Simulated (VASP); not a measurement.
# P2W under strain, part 3 of 4

Aim: follow the pressure of P2W through compression, expansion and shear. All runs use PBEsol. Left out of this account: 1 further run (fields: a reference on another mesh). The start is a cell from a database of measured crystal structures.

VASP 6.6.1; PBEsol; plane waves and PAW (P, W).

Still holding for the runs below: Spin-orbit coupling is off here; with elements this heavy it splits and shifts levels by tenths of an eV or more.

So far, pressure (GPa): step 2 (bands, cell as listed) -2.71; step 3 (cell volume +4.0 %) -10.3; step 4 (cell volume +8.0 %) -16.4.

## 5. Bands, sheared, principal strains -0.9, -0.3, +1.2 %

The cell is sheared at fixed volume, which lowers its symmetry.

Contents of INCAR:

```
SYSTEM = P2W
PREC = Accurate
ENCUT = 400
EDIFF = 1E-06
NELM = 100
ISMEAR = -1
SIGMA = 0.05
LREAL = .FALSE.
ALGO = Normal
GGA = PS
NBANDS = 32
LASPH = .TRUE.
LORBIT = 11
LWAVE = .FALSE.
LCHARG = .FALSE.
KPAR = 4
```

Contents of POSCAR:

```
P2W
1.0
    0.0023880000     -3.1424710000     -0.0065130000
   -4.3032430000      1.5744390000      0.0078020000
   -0.5901030000      1.5583030000     -6.4762430000
P W
4 2
Direct
    0.8620000000      0.7481000000      0.9759000000
    0.1380000000      0.2519000000      0.0241000000
    0.4012000000      0.1992000000      0.6032000000
    0.5988000000      0.8008000000      0.3968000000
    0.1582000000      0.6099000000      0.7065000000
    0.8418000000      0.3901000000      0.2935000000
```

Contents of KPOINTS:

```
Automatic mesh
0
Gamma
10 10 10
0 0 0
```

Contents of KPOINTS_OPT:

```
Line mode
16
Line-mode
Reciprocal
  0.00000000   0.00000000   0.50000000 X
  0.00000000   0.00000000   0.00000000 GAMMA

  0.00000000   0.00000000   0.00000000 GAMMA
  0.00000000   0.50000000   0.00000000 Y

  0.00000000   0.50000000   0.50000000 L
  0.00000000   0.00000000   0.00000000 GAMMA

  0.00000000   0.00000000   0.00000000 GAMMA
 -0.50000000   0.00000000   0.00000000 Z

 -0.50000000   0.00000000   0.50000000 N
  0.00000000   0.00000000   0.00000000 GAMMA

  0.00000000   0.00000000   0.00000000 GAMMA
 -0.50000000   0.50000000   0.00000000 M

 -0.50000000   0.50000000   0.50000000 R
  0.00000000   0.00000000   0.00000000 GAMMA
```

Potentials, in the order of the species: P and W (PBE family, release 64).

Launch:

```
$ mpirun -np 4 vasp_std
```

The program printed:

```text
[... set-up lines as in an earlier step ...]
 entering main loop
       N       E                     dE             d eps       ncg     rms          rms(c)
DAV:   1     0.701025813677E+02    0.70103E+02   -0.11271E+04 32256   0.717E+02
DAV:   2    -0.491839093912E+02   -0.11929E+03   -0.11021E+03 38704   0.176E+02
DAV:   3    -0.553343008640E+02   -0.61504E+01   -0.59775E+01 43264   0.359E+01
DAV:   4    -0.554113651025E+02   -0.77064E-01   -0.76926E-01 39096   0.464E+00
DAV:   5    -0.554126156710E+02   -0.12506E-02   -0.12502E-02 43424   0.537E-01    0.379E+01
DAV:   6    -0.539853157454E+02    0.14273E+01   -0.22870E+00 46888   0.853E+00    0.154E+01
DAV:   7    -0.537342225582E+02    0.25109E+00   -0.72694E-01 41888   0.557E+00    0.975E+00
DAV:   8    -0.536171665623E+02    0.11706E+00   -0.14696E-01 43136   0.254E+00    0.675E-01
DAV:   9    -0.536169264231E+02    0.24014E-03   -0.27169E-02 38960   0.765E-01    0.580E-01
DAV:  10    -0.536165314438E+02    0.39498E-03   -0.21457E-03 42760   0.202E-01    0.292E-01
DAV:  11    -0.536164210334E+02    0.11041E-03   -0.29543E-04 41112   0.829E-02    0.912E-02
DAV:  12    -0.536164280067E+02   -0.69733E-05   -0.92242E-05 42408   0.421E-02    0.204E-02
DAV:  13    -0.536164252776E+02    0.27291E-05   -0.46526E-06 39520   0.109E-02    0.130E-02
DAV:  14    -0.536164243749E+02    0.90268E-06   -0.10113E-06 30008   0.379E-03
   1 F= -.53616424E+02 E0= -.53609709E+02  d E =-.134312E-01
 Start KPOINTS_OPT (optional k-point list driver)
k-point batch [1-112\112]
       N       E                     dE             ncg
DAV:   1     0.476528973840E+05   -0.19096E+05     7168
DAV:   2     0.340709365616E+05   -0.13582E+05     8680
DAV:   3     0.333669729187E+05   -0.70396E+03     9480
DAV:   4     0.333585532417E+05   -0.84197E+01     8584
DAV:   5     0.333584161520E+05   -0.13709E+00     9640
DAV:   6     0.333584124369E+05   -0.37150E-02     8712
DAV:   7     0.333584123117E+05   -0.12524E-03     9136
DAV:   8     0.333584123064E+05   -0.53414E-05     6944
DAV:   9     0.333584123060E+05   -0.36685E-06     6240
```

The job ended after 1.8 min (4 MPI ranks of Intel Xeon 6975P-C (Granite Rapids), shared host; peak memory 4.8 GiB; 7.3 min of CPU time).

From OUTCAR (step 5):

```text
   k-points           NKPTS =    504   k-points in BZ     NKDIM =    504   number of bands    NBANDS=     32

   ENCUT  =  400.0 eV  29.40 Ry    5.42 a.u.   5.12  7.47 10.91*2*pi/ulx,y,z

   NELECT =      32.0000    total number of electrons

 E-fermi :   9.3932

 k-point     1 :       0.0000    0.0000    0.0000
  band No.  band energies     occupation
    ...
     12       6.4988      2.00000
     13       7.1808      2.00000
     14       7.2208      2.00000
     15       7.6578      2.00000
     16       9.1395      1.98757
     17       9.8671      0.00015
     18      10.5893      0.00000
     19      11.2315      0.00000
     20      12.4401      0.00000
     21      12.8417      0.00000
    ...

  Total       -4.0052211     -0.1757185     -0.5792490     -0.0170719     -0.2777841      0.5022076
  in kB      -73.2502963     -3.2136629    -10.5937128     -0.3122225     -5.0803109      9.1847257
  external PRESSURE =     -29.0192240 kB  Pullay stress =       0.0000000 kB

 POSITION                                       TOTAL-FORCE (eV/Angst)
 -----------------------------------------------------------------------------------
     -3.79308     -0.01022     -6.31994        -0.067867      0.021451     -0.064757
     -1.09788      0.00050     -0.15501         0.067867     -0.021451      0.064757
     -1.21220     -0.00716     -3.90753         0.078472     -0.004007      0.142054
     -3.67876     -0.00257     -2.56743        -0.078472      0.004007     -0.142054
     -3.04108      1.56405     -4.57174        -0.005936     -0.031811      0.073704
     -1.84988     -1.57378     -1.90322         0.005936      0.031811     -0.073704
 -----------------------------------------------------------------------------------
    total drift:                                0.000000     -0.000000     -0.000000

  FREE ENERGIE OF THE ION-ELECTRON SYSTEM (eV)
  ---------------------------------------------------
  free  energy   TOTEN  =       -53.6164243749 eV

  energy  without entropy=      -53.6029931529  energy(sigma->0) =      -53.60970876

[... 15 further parts left out ...]
```

The path and its labels are those of the sheared lattice, so a letter need not mean the same point as in the unstrained cell.

This step gave:

* SCF cycles: 14
* irreducible k-points: 504
* symmetry operations: 2
* free energy (TOTEN): -53.6164 eV
* energy at zero smearing: -53.6097 eV
* Fermi energy: 9.393 eV
* pressure: -2.902 GPa

The electronic bands at the labelled points (eV, zero at the Fermi level; # counts the bands kept):

```
          point    #10    #11    #12    #13    #14   #15   #16   #17
              X  -2.87  -1.61  -1.34  -1.00   1.55  1.74  1.98  2.44
0.47 of the way  -2.32  -2.06  -1.84  -0.19   0.90  1.02  2.04  3.07
              Γ  -2.21  -2.17  -1.74  -0.25   0.47  1.20  1.84  3.05
0.47 of the way  -2.26  -1.94  -1.93  -0.16   0.80  1.32  1.54  2.52
              Y  -2.02  -1.88  -0.98  -0.40   0.51  0.99  1.17  2.39
      jump to L  -1.72  -1.17  -1.08  -0.45  -0.23  1.40  1.79  1.80
0.47 of the way  -2.28  -1.95  -1.92   0.08   0.70  1.10  1.32  1.84
              Γ  -2.21  -2.17  -1.74  -0.25   0.47  1.20  1.84  3.05
0.47 of the way  -3.11  -2.66  -2.09  -0.09   0.07  1.44  2.12  2.52
              Z  -3.57  -2.84  -2.09   0.34   1.58  1.63  1.96  2.51
      jump to N  -3.13  -2.71  -1.93  -0.90   0.62  1.31  2.20  2.94
0.53 of the way  -3.09  -2.77  -2.34  -0.36   0.46  1.22  2.18  2.77
              Γ  -2.21  -2.17  -1.74  -0.25   0.47  1.20  1.84  3.05
0.47 of the way  -3.09  -2.77  -2.35  -0.37   0.46  1.24  2.17  2.77
              M  -3.09  -2.74  -1.94  -0.94   0.61  1.31  2.23  2.94
      jump to R  -3.56  -2.86  -2.08   0.32   1.60  1.63  1.97  2.48
0.47 of the way  -3.16  -2.79  -2.21  -0.06   0.12  1.49  2.09  2.32
              Γ  -2.21  -2.17  -1.74  -0.25   0.47  1.20  1.84  3.05
```

Of the projections kept (P, W), the largest for each band there; the rest of the weight can lie on other orbitals:

```
point     #10     #11     #12     #13     #14     #15     #16     #17
    X  W 0.68  W 0.55  W 0.68  W 0.72  W 0.67  W 0.57  W 0.63  W 0.54
    Γ  W 0.64  W 0.68  W 0.53  W 0.95  W 0.70  P 0.77  W 0.53  W 0.69
    Y  W 0.73  P 0.57  W 0.81  W 0.89  P 0.52  P 0.58  W 0.64  W 0.55
    L  P 0.78  W 0.79  W 0.78  W 0.87  W 0.98  P 0.61  P 0.50  P 0.59
    Γ  W 0.64  W 0.68  W 0.53  W 0.95  W 0.70  P 0.77  W 0.53  W 0.69
    Z  W 0.73  W 0.73  W 0.62  W 0.84  W 0.60  P 0.72  W 0.64  W 0.80
```

Force by atom:

```
atom  x (eV/Å)  y (eV/Å)  z (eV/Å)   size
  P1    -0.068     0.021    -0.065  0.096
  P2     0.068    -0.021     0.065  0.096
  P3     0.078    -0.004     0.142  0.162
  P4    -0.078     0.004    -0.142  0.162
  W5    -0.006    -0.032     0.074  0.080
  W6     0.006     0.032    -0.074  0.080
```

 The pressure is -2.90 GPa, and the symmetry operations fall from 4 to 2.

## 6. Bands, volume times 0.96

The cell is compressed evenly, with fractional positions held.

INCAR is that of step 5.

POSCAR, as its differences from that of step 5:

```diff
@@ -2,5 +2,5 @@
 1.0
-    0.0023880000     -3.1424710000     -0.0065130000
-   -4.3032430000      1.5744390000      0.0078020000
-   -0.5901030000      1.5583030000     -6.4762430000
+    0.0000000000     -3.1251839406      0.0000000000
+   -4.1925605264      1.5625919703      0.0000000000
+   -0.5807036628      1.5625919703     -6.4186544726
 P W
```

KPOINTS is that of step 5.

Contents of KPOINTS_OPT:

```
Line mode
16
Line-mode
Reciprocal
  0.00000000   0.00000000  -0.50000000 X
  0.00000000   0.00000000   0.00000000 GAMMA

  0.00000000   0.00000000   0.00000000 GAMMA
  0.00000000  -0.50000000   0.00000000 Y

  0.00000000  -0.50000000  -0.50000000 L
  0.00000000   0.00000000   0.00000000 GAMMA

  0.00000000   0.00000000   0.00000000 GAMMA
 -0.50000000   0.50000000   0.50000000 Z

 -0.50000000   0.50000000   0.00000000 N
  0.00000000   0.00000000   0.00000000 GAMMA

  0.00000000   0.00000000   0.00000000 GAMMA
 -0.50000000   0.00000000   0.50000000 M

 -0.50000000   0.00000000   0.00000000 R
  0.00000000   0.00000000   0.00000000 GAMMA
```

Launch:

```
$ mpirun -np 4 vasp_std
```

The program printed:

```text
[... set-up lines as in an earlier step ...]
 entering main loop
       N       E                     dE             d eps       ncg     rms          rms(c)
DAV:   1     0.724043554861E+02    0.72404E+02   -0.11374E+04 18048   0.722E+02
DAV:   2    -0.490601307567E+02   -0.12146E+03   -0.11235E+03 21624   0.179E+02
DAV:   3    -0.552043466626E+02   -0.61442E+01   -0.59729E+01 24240   0.361E+01
DAV:   4    -0.552800720044E+02   -0.75725E-01   -0.75604E-01 21864   0.463E+00
DAV:   5    -0.552812668294E+02   -0.11948E-02   -0.11945E-02 24304   0.527E-01    0.409E+01
DAV:   6    -0.539424743747E+02    0.13388E+01   -0.19392E+00 26248   0.783E+00    0.176E+01
DAV:   7    -0.536868962967E+02    0.25558E+00   -0.58853E-01 23424   0.488E+00    0.952E+00
DAV:   8    -0.535998079899E+02    0.87088E-01   -0.11802E-01 23960   0.228E+00    0.651E-01
DAV:   9    -0.535995139564E+02    0.29403E-03   -0.21672E-02 21960   0.683E-01    0.560E-01
DAV:  10    -0.535991540306E+02    0.35993E-03   -0.17635E-03 23832   0.185E-01    0.281E-01
DAV:  11    -0.535990664196E+02    0.87611E-04   -0.25307E-04 23216   0.782E-02    0.844E-02
DAV:  12    -0.535990735823E+02   -0.71627E-05   -0.69994E-05 23536   0.374E-02    0.214E-02
DAV:  13    -0.535990705441E+02    0.30382E-05   -0.44989E-06 22168   0.110E-02    0.120E-02
DAV:  14    -0.535990698588E+02    0.68522E-06   -0.98020E-07 16040   0.379E-03
   1 F= -.53599070E+02 E0= -.53593133E+02  d E =-.118745E-01
 Start KPOINTS_OPT (optional k-point list driver)
k-point batch [1-112\112]
       N       E                     dE             ncg
DAV:   1     0.382381587651E+05   -0.17146E+05     7168
DAV:   2     0.244562970010E+05   -0.13782E+05     8656
DAV:   3     0.237426487190E+05   -0.71365E+03     9520
DAV:   4     0.237341064621E+05   -0.85423E+01     8528
DAV:   5     0.237339706994E+05   -0.13576E+00     9624
DAV:   6     0.237339670781E+05   -0.36213E-02     8560
DAV:   7     0.237339669550E+05   -0.12318E-03     9040
DAV:   8     0.237339669497E+05   -0.52803E-05     6832
DAV:   9     0.237339669493E+05   -0.38099E-06     6208
```

The job ended after 67 s (4 MPI ranks; peak memory 2.9 GiB).

Parts of OUTCAR (step 6):

```text
   ENCUT  =  400.0 eV  29.40 Ry    5.42 a.u.   5.10  7.30 10.81*2*pi/ulx,y,z

   NELECT =      32.0000    total number of electrons

 E-fermi :   9.9077

 k-point     1 :       0.0000    0.0000    0.0000
  band No.  band energies     occupation
    ...
     12       6.7934      2.00000
     13       7.5165      2.00000
     14       7.6859      2.00000
     15       8.1488      2.00000
     16       9.5494      1.99845
     17      10.4219      0.00007
     18      11.0462      0.00000
     19      11.7688      0.00000
     20      12.9889      0.00000
     21      13.8231      0.00000
    ...

  Total        3.7237386      2.8170428      4.1537420      0.0000000      0.0000000      0.1059817
  in kB       70.9399450     53.6667260     79.1318248      0.0000000      0.0000000      2.0190289
  external PRESSURE =      67.9128319 kB  Pullay stress =       0.0000000 kB

 POSITION                                       TOTAL-FORCE (eV/Angst)
 -----------------------------------------------------------------------------------
     -3.70316      0.00000     -6.26396        -0.014169     -0.000000     -0.038312
     -1.07010      0.00000     -0.15469         0.014169     -0.000000      0.038312
     -1.18544     -0.00000     -3.87173         0.314215      0.000000      0.099286
     -3.58783      0.00000     -2.54692        -0.314215     -0.000000     -0.099286
     -2.96731      1.56259     -4.53478        -0.169932     -0.000000      0.143284
     -1.80595     -1.56259     -1.88388         0.169932     -0.000000     -0.143284
 -----------------------------------------------------------------------------------
    total drift:                                0.000000     -0.000000     -0.000000

  FREE ENERGIE OF THE ION-ELECTRON SYSTEM (eV)
  ---------------------------------------------------
  free  energy   TOTEN  =       -53.5990698588 eV

  energy  without entropy=      -53.5871953629  energy(sigma->0) =      -53.59313261

[... 3 parts as in an earlier step ...]

[... 13 further parts left out ...]
```

This step gave:

| Item | Value |
| --- | --- |
| irreducible k-points | 282 |
| symmetry operations | 4 |
| free energy (TOTEN) | -53.5991 eV |
| energy at zero smearing | -53.5931 eV |
| Fermi energy | 9.908 eV |
| pressure | 6.791 GPa |

The electronic bands at the labelled points (eV, zero at the Fermi level; # counts the bands kept):

```
          point    #10    #11    #12    #13    #14   #15   #16   #17
              X  -3.02  -1.55  -1.53  -1.07   1.59  1.89  2.18  2.38
0.47 of the way  -2.39  -2.23  -1.82  -0.27   0.83  1.11  2.14  3.20
              Γ  -2.39  -2.22  -1.76  -0.36   0.51  1.14  1.86  3.08
0.47 of the way  -2.35  -2.10  -1.96  -0.24   0.98  1.43  1.56  2.58
              Y  -1.97  -1.94  -1.03  -0.47   0.68  1.17  1.34  2.38
      jump to L  -1.92  -1.22  -1.05  -0.45  -0.30  1.63  2.11  2.14
0.47 of the way  -2.25  -2.08  -2.01   0.05   0.71  1.23  1.52  2.00
              Γ  -2.39  -2.22  -1.76  -0.36   0.51  1.14  1.86  3.08
0.53 of the way  -3.28  -2.78  -2.24  -0.07   0.11  1.60  2.29  2.51
              Z  -3.64  -2.90  -2.04   0.36   1.67  1.82  2.21  2.59
      jump to N  -3.15  -2.80  -1.89  -1.00   0.81  1.45  2.32  3.06
0.47 of the way  -3.29  -2.88  -2.43  -0.49   0.55  1.42  2.27  2.86
              Γ  -2.39  -2.22  -1.76  -0.36   0.51  1.14  1.86  3.08
0.47 of the way  -3.23  -2.86  -2.31  -0.41   0.50  1.32  2.39  3.02
              M  -3.15  -2.80  -1.89  -1.00   0.81  1.45  2.32  3.06
      jump to R  -3.64  -2.90  -2.04   0.36   1.67  1.82  2.21  2.59
0.47 of the way  -3.28  -2.78  -2.24  -0.07   0.11  1.60  2.29  2.51
              Γ  -2.39  -2.22  -1.76  -0.36   0.51  1.14  1.86  3.08
```

Of the projections kept (P, W), the largest for each band there; the rest of the weight can lie on other orbitals:

```
point     #10     #11     #12     #13     #14     #15     #16     #17
    X  W 0.68  W 0.55  W 0.67  W 0.71  W 0.68  W 0.53  W 0.59  W 0.55
    Γ  W 0.63  W 0.68  W 0.53  W 0.95  W 0.67  P 0.76  W 0.54  W 0.71
    Y  W 0.73  P 0.58  W 0.81  W 0.90  W 0.51  W 0.65  P 0.58  P 0.52
    L  P 0.77  W 0.79  W 0.78  W 0.87  W 0.98  W 0.57  P 0.71  P 0.61
    Γ  W 0.63  W 0.68  W 0.53  W 0.95  W 0.67  P 0.76  W 0.54  W 0.71
    Z  W 0.74  W 0.74  W 0.63  W 0.83  W 0.59  P 0.71  W 0.62  W 0.83
```

Force by atom:

```
atom  x (eV/Å)  y (eV/Å)  z (eV/Å)   size
  P1    -0.014     0.000    -0.038  0.041
  P2     0.014     0.000     0.038  0.041
  P3     0.314     0.000     0.099  0.330
  P4    -0.314     0.000    -0.099  0.330
  W5    -0.170     0.000     0.143  0.222
  W6     0.170     0.000    -0.143  0.222
```

 The pressure is 6.79 GPa.

For the pressure, step 2 gave -2.71 GPa; this run, with cell volume -4.0 %, gives 6.79 GPa.

(Part 3 of 4 ends here.)

[Lines on the potential files, build, host, timing and source positions are cut from VASP's logs without a mark.]

[Logs are printed without paths, hosts, clocks, repeated set-up lines and the standing remarks that a program may print on its own settings, such as how far it seeks lower states.]

[Hosts, paths, dates, database ids (printed as entryN), source tags and the programs' standing remarks are cut or masked in the printed files.]

[A measured line is paired with the nearest computed mode of its activity, which favours agreement.]

[In band tables of VASP the shares of atoms and orbitals are scaled to a sum of 1 inside the atoms' spheres.]
